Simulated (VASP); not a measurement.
# CrPbO3 (Pm-3m) in VASP: notebook

CrPbO3 is run at these levels: PBEsol; tasks: single point.

All numbers are computed with VASP 6.6.1; they aren't measurements. Logs are shortened: lines on timing, memory, paths and dates and some standing lists are left out, and cuts for length are marked.

## (1) The cell of the first run

It takes space group Pm-3m (No. 221, cubic). Conventional cell: a = 3.827 Å, b = 3.827 Å, c = 3.827 Å, α = 90.00°, β = 90.00°, γ = 90.00°. Cr (site symmetry m-3m) has 6 O at 1.91 Å within 2.5 Å. Pb (site symmetry m-3m) has 12 O at 2.71 Å and 8 Cr at 3.31 Å within 3.6 Å. Within 2.5 Å of O (site symmetry 4/mmm) lie 2 Cr at 1.91 Å.

## (2) Single point, PBEsol, collinear spin, ferromagnetic start

Contents of INCAR:

```
  PREC = Accurate
  ENCUT = 520
  EDIFF = 1E-7
  ISMEAR = -1
  SIGMA = 0.1
  LREAL = False
  LASPH = True
  NELM = 150
  ALGO = Normal
  ISIF = 2
  LWAVE = False
  LCHARG = False
  ISPIN = 2
  MAGMOM = 3 0 0 0 0
  LORBIT = 11
  LMAXMIX = 4
  GGA = PS
  NBANDS = 34
```

Contents of KPOINTS:

```
regular mesh
0
Gamma
  8 8 8
```

Contents of POSCAR:

```
CrPbO3
1.0
    3.8272061430      0.0000000000      0.0000000000
    0.0000000000      3.8272061430      0.0000000000
    0.0000000000      0.0000000000      3.8272061430
Cr Pb O
1 1 3
Direct
    0.0000000000      0.0000000000      0.0000000000
    0.5000000000      0.5000000000      0.5000000000
    0.0000000000      0.0000000000      0.5000000000
    0.0000000000      0.5000000000      0.0000000000
    0.5000000000      0.0000000000      0.0000000000
```

Potentials or basis: VASP PAW PBE potentials, release 64 (Cr_pv, Pb_d, O).

Started as:

```
$ cat potpaw_PBE.64/Cr_pv/POTCAR potpaw_PBE.64/Pb_d/POTCAR potpaw_PBE.64/O/POTCAR > POTCAR
$ mpirun -np 1 vasp_std > vasp.out
```

OUTCAR:

```text
PREC = Accurate
   ENCUT = 520
   EDIFF = 1E-7
   ISMEAR = -1
   LREAL = False
   LASPH = True
   NELM = 150
   ISIF = 2
   ISPIN = 2
   LORBIT = 11
   GGA = PS

 ion  position               nearest neighbor table
   1  0.000  0.000  0.000-   3 1.91   4 1.91   5 1.91   3 1.91   4 1.91   5 1.91   2 3.31   2 3.31
                             2 3.31   2 3.31   2 3.31   2 3.31   2 3.31   2 3.31
   2  0.500  0.500  0.500-   3 2.71   4 2.71   5 2.71   4 2.71   5 2.71   3 2.71   5 2.71   5 2.71
                             3 2.71   4 2.71   4 2.71   3 2.71   1 3.31   1 3.31   1 3.31   1 3.31
   3  0.000  0.000  0.500-   1 1.91   1 1.91   2 2.71   2 2.71   2 2.71   2 2.71
   4  0.000  0.500  0.000-   1 1.91   1 1.91   2 2.71   2 2.71   2 2.71   2 2.71
   5  0.500  0.000  0.000-   1 1.91   1 1.91   2 2.71   2 2.71   2 2.71   2 2.71

  LATTYP: Found a simple cubic cell.
 ALAT       =     3.8272061430

  Lattice vectors:

 A1 = (   3.8272061430,   0.0000000000,   0.0000000000)
 A2 = (   0.0000000000,   3.8272061430,   0.0000000000)
 A3 = (   0.0000000000,   0.0000000000,   3.8272061430)

Analysis of symmetry for initial positions (statically):
=====================================================================
 Subroutine PRICEL returns:
 Original cell was already a primitive cell.

 Routine SETGRP: Setting up the symmetry group for a
 simple cubic supercell.

 Subroutine GETGRP returns: Found 48 space group operations
 (whereof 48 operations were pure point group operations)
 out of a pool of 48 trial point group operations.

The static configuration has the point symmetry O_h .

Analysis of symmetry for dynamics (positions and initial velocities):
=====================================================================
 Subroutine PRICEL returns:
 Original cell was already a primitive cell.

 Routine SETGRP: Setting up the symmetry group for a
 simple cubic supercell.

 Subroutine GETGRP returns: Found 48 space group operations
 (whereof 48 operations were pure point group operations)
 out of a pool of 48 trial point group operations.

The dynamic configuration has the point symmetry O_h .

Analysis of structural, dynamic, and magnetic symmetry:
=====================================================================
 Subroutine PRICEL returns:
 Original cell was already a primitive cell.

 Routine SETGRP: Setting up the symmetry group for a
 simple cubic supercell.

 Subroutine GETGRP returns: Found 48 space group operations
 (whereof 48 operations were pure point group operations)
 out of a pool of 48 trial point group operations.

The overall configuration has the point symmetry O_h .

 Subroutine INISYM returns: Found 48 space group operations
 (whereof 48 operations are pure point group operations),
 and found     1 'primitive' translations

----------------------------------------------------------------------------------------

                                     Primitive cell

  volume of cell :      56.0590

  direct lattice vectors                    reciprocal lattice vectors
     3.827206143  0.000000000  0.000000000     0.261287206  0.000000000  0.000000000
     0.000000000  3.827206143  0.000000000     0.000000000  0.261287206  0.000000000
     0.000000000  0.000000000  3.827206143     0.000000000  0.000000000  0.261287206

  length of vectors
     3.827206143  3.827206143  3.827206143     0.261287206  0.261287206  0.261287206

  position of ions in fractional coordinates (direct lattice)
     0.000000000  0.000000000  0.000000000
     0.500000000  0.500000000  0.500000000
     0.000000000  0.000000000  0.500000000
     0.000000000  0.500000000  0.000000000
     0.500000000  0.000000000  0.000000000

  ion indices of the primitive-cell ions
   primitive index   ion index
                 1           1
                 2           2
                 3           3
                 4           4
                 5           5

----------------------------------------------------------------------------------------

[... 25 lines left out ...]
            Coordinates               Weight
  0.000000  0.000000  0.000000      1.000000
  0.125000  0.000000  0.000000      6.000000
  0.250000  0.000000  0.000000      6.000000
  0.375000  0.000000  0.000000      6.000000
  0.500000  0.000000  0.000000      3.000000
  0.125000  0.125000  0.000000     12.000000
[... 16 lines left out ...]
  0.375000  0.375000  0.125000     24.000000
  0.500000  0.375000  0.125000     24.000000
 [... further k-points ...]
   k-points           NKPTS =     35   k-points in BZ     NKDIM =     35   number of bands    NBANDS=     34
   number of dos      NEDOS =    301   number of ions     NIONS =      5
   total plane-waves  NPLWV =  21952
   dimension x,y,z NGX =    28 NGY =   28 NGZ =   28
   dimension x,y,z NGXF=    56 NGYF=   56 NGZF=   56
   ions per type =               1   1   3
   NGX,Y,Z   is equivalent  to a cutoff of  12.16, 12.16, 12.16 a.u.
   NGXF,Y,Z  is equivalent  to a cutoff of  24.33, 24.33, 24.33 a.u.
 SYSTEM =  unknown system
   PREC   = accura    normal or accurate (medium, high low for compatibility)
   ISTART =      0    job   : 0-new  1-cont  2-samecut
   ICHARG =      2    charge: 1-file 2-atom 10-const
   ISPIN  =      2    spin polarized calculation?
   LNONCOLLINEAR =      F non collinear calculations
   LSORBIT =      F    spin-orbit coupling
   LASPH  =      T    aspherical Exc in radial PAW
   ENCUT  =  520.0 eV  38.22 Ry    6.18 a.u.   7.12  7.12  7.12*2*pi/ulx,y,z
   NELM   =    150;   NELMIN=  2; NELMDL= -5     # of ELM steps
   EDIFF  = 0.1E-06   stopping-criterion for ELM
   LREAL  =      F    real-space projection
   EDIFFG = 0.1E-05   stopping-criterion for IOM
   NSW    =      0    number of steps for IOM
   IBRION =     -1    ionic relax: 0-MD 1-quasi-New 2-CG
   NFREE  =      0    steps in history (QN), initial steepest desc. (CG)
   ISIF   =      2    stress and relaxation
   ISYM   =      2    0-nonsym 1-usesym 2-fastsym
   POTIM  = 0.5000    time-step for ionic-motion
   TEBEG  =    0.0;   TEEND  =   0.0 temperature during run
   PSTRESS=    0.0 pullay stress
   NELECT =      44.0000    total number of electrons
   NUPDOWN=      -1.0000    fix difference up-down
   EMIN   =  10.00;   EMAX   =-10.00  energy-range for DOS
   EFERMI =   0.00;   METHOD = LEGACY
   ISMEAR =    -1;   SIGMA  =   0.10  broadening in eV -4-tet -1-fermi 0-gaus
   EFERMI_NEDOS =   21; number of points for ismear=-14 and -15
   IALGO  =     38    algorithm
   IMIX   =      4    mixing-type and parameters
     AMIX     =   0.40;   BMIX     =  1.00
     AMIX_MAG =   1.60;   BMIX_MAG =  1.00
  volume/ion in A,a.u.               =      11.21        75.66
  Fermi-wavevector in a.u.,A,eV,Ry     =   1.510117  2.853707 31.027443  2.280453
  Thomas-Fermi vector in A             =   2.620349
   LORBIT       =     11    0 simple, 1 ext, 2 COOP (PROOUT), +10 PAW based schemes
   GGA     = PS    functional components
   LHFCALC =     F    Hartree Fock is set to
   AEXX    =    0.0000 exact exchange contribution
   IVDW    =     0    specifies the selected vdW correction
   LEPSILON=     F    determine dielectric tensor
   LRPA    =     F    only Hartree local field effects (RPA)
 spin polarized calculation
  energy-cutoff  :      520.00
  volume of cell :       56.06
 maximum number of plane-waves:      1528
   NGX = 15   NGY = 15   NGZ = 15

 number of electron      43.9999953 magnetization       1.9884607

 Free energy of the ion-electron system (eV)
  ---------------------------------------------------
  ext. energy  EPLUGINS =         0.00000000
  ---------------------------------------------------
  free energy    TOTEN  =       -37.76694034 eV

  energy without entropy =      -37.67862293  energy(sigma->0) =      -37.72278164

 E-fermi :   7.7029     XC(G=0): -12.3453

 val. band max:        7.7020918738   @ k =   0.2500   0.2500   0.2500
 cond. band min:       7.7107152963   @ k =   0.5000   0.1250   0.1250
 fundamental gap:      0.0086234225
 Fermi energy:         7.7029354797

 spin component 1

 k-point     1 :       0.0000    0.0000    0.0000
  band No.  band energies     occupation
      1     -37.1893      1.00000
      2     -37.1893      1.00000
      3     -37.1893      1.00000
      4     -11.9074      1.00000
      5     -10.3001      1.00000
      6     -10.3001      1.00000
[... 877 lines left out ...]
     33      20.6190      0.00000
     34      21.5520      0.00000

 [... further k-points ...]

 spin component 2

 k-point     1 :       0.0000    0.0000    0.0000
  band No.  band energies     occupation
      1     -35.1526      1.00000
      2     -35.1526      1.00000
      3     -35.1526      1.00000
      4     -11.8642      1.00000
      5     -10.2767      1.00000
      6     -10.2767      1.00000
[... 877 lines left out ...]
     33      20.8864      0.00000
     34      21.8101      0.00000

 [... further k-points ...]

------------------------ aborting loop because EDIFF is reached ----------------------------------------

  FORCE on cell =-STRESS in cart. coord.  units (eV):
  Direction    XX          YY          ZZ          XY          YZ          ZX
  --------------------------------------------------------------------------------------
  -------------------------------------------------------------------------------------
  Total        0.0738804      0.0738804      0.0738804      0.0000000      0.0000000     -0.0000000
  in kB        2.1115148      2.1115148      2.1115148      0.0000000      0.0000000     -0.0000000
  external PRESSURE =       2.1115148 kB  Pullay stress =       0.0000000 kB

 VOLUME and BASIS-vectors are now :
 -----------------------------------------------------------------------------
  energy-cutoff  :      520.00
  volume of cell :       56.06
      direct lattice vectors                 reciprocal lattice vectors
     3.827206143  0.000000000  0.000000000     0.261287206  0.000000000  0.000000000
     0.000000000  3.827206143  0.000000000     0.000000000  0.261287206  0.000000000
     0.000000000  0.000000000  3.827206143     0.000000000  0.000000000  0.261287206

 POSITION                                       TOTAL-FORCE (eV/Angst)
 -----------------------------------------------------------------------------------
      0.00000      0.00000      0.00000         0.000000      0.000000      0.000000
      1.91360      1.91360      1.91360         0.000000      0.000000      0.000000
      0.00000      0.00000      1.91360         0.000000      0.000000      0.000000
      0.00000      1.91360      0.00000         0.000000      0.000000      0.000000
      1.91360      0.00000      0.00000         0.000000      0.000000      0.000000
 -----------------------------------------------------------------------------------
    total drift:                                0.000000      0.000000     -0.000000

  FREE ENERGIE OF THE ION-ELECTRON SYSTEM (eV)
  ---------------------------------------------------
  free  energy   TOTEN  =       -37.7669403404 eV

  energy  without entropy=      -37.6786229316  energy(sigma->0) =      -37.72278164

 total charge

# of ion       s       p       d       tot
------------------------------------------
    1        0.343   6.451   4.061  10.856
    2        1.511   0.386   9.872  11.768
    3        1.568   3.420   0.000   4.988
    4        1.568   3.420   0.000   4.988
    5        1.568   3.420   0.000   4.988
--------------------------------------------------
tot          6.556  17.097  13.934  37.587

 magnetization (x)

# of ion       s       p       d       tot
------------------------------------------
    1        0.006   0.012   1.902   1.921
    2       -0.022   0.014  -0.000  -0.009
    3       -0.001  -0.010   0.000  -0.010
    4       -0.001  -0.010   0.000  -0.010
    5       -0.001  -0.010   0.000  -0.010
--------------------------------------------------
tot         -0.019  -0.003   1.902   1.880
```

Wall time 2.5 min (1 thread of Intel Xeon Platinum 8259CL at 2.50GHz (Skylake/Cascade Lake), shared host); peak memory 0.24 GiB.

Results:

```
Free energy                                           : -37.7669 eV
Pressure                                              : 0.2 GPa
Band gap on the k mesh                                : zero (filled and empty bands overlap)
Net moment                                            : 1.99 μB per cell
Site moments                                          : Cr +1.92; Pb -0.01; O -0.01 μB
Valence electrons inside the program's atomic spheres : Cr 10.86; Pb 11.77; O 4.99
```

Levels at points of the mesh, in eV from the Fermi level:
Spin up:
```tsv
k point	band 19	band 20	band 21	band 22	band 23	band 24	band 25	band 26	band 27	band 28
(0.00, 0.00, 0.00)	-2.15	-2.15	-2.15	-1.91	-1.91	-1.91	0.31	0.31	4.55	7.41
(0.50, 0.00, 0.00)	-2.07	-2.07	-1.92	-0.65	0.03	0.03	0.31	2.06	2.88	4.56
(0.50, 0.50, 0.00)	-3.82	-2.75	-1.30	0.14	0.14	0.83	1.37	4.47	4.56	4.65
(0.50, 0.50, 0.50)	-1.36	-1.36	-1.36	-0.02	-0.02	-0.02	4.56	4.70	4.70	6.43
```
Spin down:
| k point | band 19 | band 20 | band 21 | band 22 | band 23 | band 24 |
| --- | --- | --- | --- | --- | --- | --- |
| (0.00, 0.00, 0.00) | -2.16 | -2.16 | -2.16 | 0.22 | 0.22 | 0.22 |
| (0.50, 0.00, 0.00) | -2.06 | -2.06 | -0.61 | 0.22 | 1.56 | 1.85 |
| (0.50, 0.50, 0.00) | -3.77 | -2.15 | -1.27 | 1.88 | 1.88 | 2.49 |
| (0.50, 0.50, 0.50) | -1.33 | -1.33 | -1.33 | 2.06 | 2.06 | 2.06 |

Caveat: the PAW data sets were made with another functional, which shifts forces and pressure a little; spin-orbit coupling is left out, which moves the levels of the heavy elements; a cell with one magnetic atom can't hold antiferromagnetic order, which such compounds often take; semilocal functionals often make such compounds metallic where correlation or magnetic order opens a gap, which also shifts bond lengths. With open d or f shells a metallic result of PBEsol can be an artefact of self-interaction; +U or a hybrid may open a gap.

## (3) Single point, PBEsol, collinear spin, ferromagnetic start

This run uses another cell than the first one, of 12.02 Å³/atom, 1.072 times its volume.

Contents of INCAR:

```
PREC = Accurate
ENCUT = 520
EDIFF = 1E-6
ISMEAR = -1
SIGMA = 0.1
LREAL = F
LASPH = T
NELM = 150
ALGO = Normal
ISIF = 2
LWAVE = F
LCHARG = F
ISPIN = 2
MAGMOM = 3 0 0 0 0
LORBIT = 11
LMAXMIX = 4
GGA = PS
NBANDS = 34
```

KPOINTS is that of step 2.

POSCAR: that of step 2 with these lines changed.

```diff
@@ -2,5 +2,5 @@
 1.0
-    3.8272061430      0.0000000000      0.0000000000
-    0.0000000000      3.8272061430      0.0000000000
-    0.0000000000      0.0000000000      3.8272061430
+    3.9170570000      0.0000000000      0.0000000000
+    0.0000000000      3.9170570000      0.0000000000
+    0.0000000000      0.0000000000      3.9170570000
 Cr Pb O
```

Potentials or basis: VASP PAW PBE potentials, release 64 (Cr_pv, Pb_d, O).

Started as:

```
$ cat potpaw_PBE.64/Cr_pv/POTCAR potpaw_PBE.64/Pb_d/POTCAR potpaw_PBE.64/O/POTCAR > POTCAR
$ mpirun -np 1 vasp_std > vasp.out
```

Wall time 2.6 min (1 thread of Intel Xeon Platinum 8259CL at 2.50GHz (Skylake/Cascade Lake), shared host); peak memory 0.26 GiB.

The run converged. Its results:

```yaml
Free_energy: -37.6205 eV
Pressure: -11.5 GPa
Band_gap_on_the_k_mesh: zero (filled and empty bands overlap)
Net_moment: 2.00 μB per cell
Site_moments: Cr +1.98; Pb -0.01; O -0.03 μB
Valence_electrons_inside_the_program's_atomic_spheres: Cr 10.68; Pb 11.72; O 4.95
```

Levels at points of the mesh, in eV from the Fermi level:
Spin up:
```tsv
k point	band 20	band 21	band 22	band 23	band 24	band 25	band 26	band 27
(0.00, 0.00, 0.00)	-1.86	-1.86	-1.77	-1.77	-1.77	0.19	0.19	4.60
(0.50, 0.00, 0.00)	-1.77	-1.77	-0.66	0.03	0.03	0.19	1.92	2.72
(0.50, 0.50, 0.00)	-2.72	-1.04	0.14	0.14	0.73	1.15	4.31	4.42
(0.50, 0.50, 0.50)	-1.09	-1.09	-0.04	-0.04	-0.04	4.31	4.31	4.60
```
Spin down:
| k point | band 18 | band 19 | band 20 | band 21 | band 22 | band 23 | band 24 | band 25 |
| --- | --- | --- | --- | --- | --- | --- | --- | --- |
| (0.00, 0.00, 0.00) | -2.21 | -1.91 | -1.91 | -1.91 | 0.44 | 0.44 | 0.44 | 1.50 |
| (0.50, 0.00, 0.00) | -2.44 | -1.79 | -1.79 | -0.64 | 0.44 | 1.50 | 1.88 | 1.88 |
| (0.50, 0.50, 0.00) | -3.35 | -3.35 | -2.11 | -1.03 | 1.90 | 1.90 | 2.35 | 2.45 |
| (0.50, 0.50, 0.50) | -5.27 | -1.08 | -1.08 | -1.08 | 2.08 | 2.08 | 2.08 | 5.19 |

Caveat: the PAW data sets were made with another functional, which shifts forces and pressure a little; spin-orbit coupling is left out, which moves the levels of the heavy elements; a cell with one magnetic atom can't hold antiferromagnetic order, which such compounds often take; semilocal functionals often make such compounds metallic where correlation or magnetic order opens a gap, which also shifts bond lengths. With open d or f shells a metallic result of PBEsol can be an artefact of self-interaction; +U or a hybrid may open a gap.
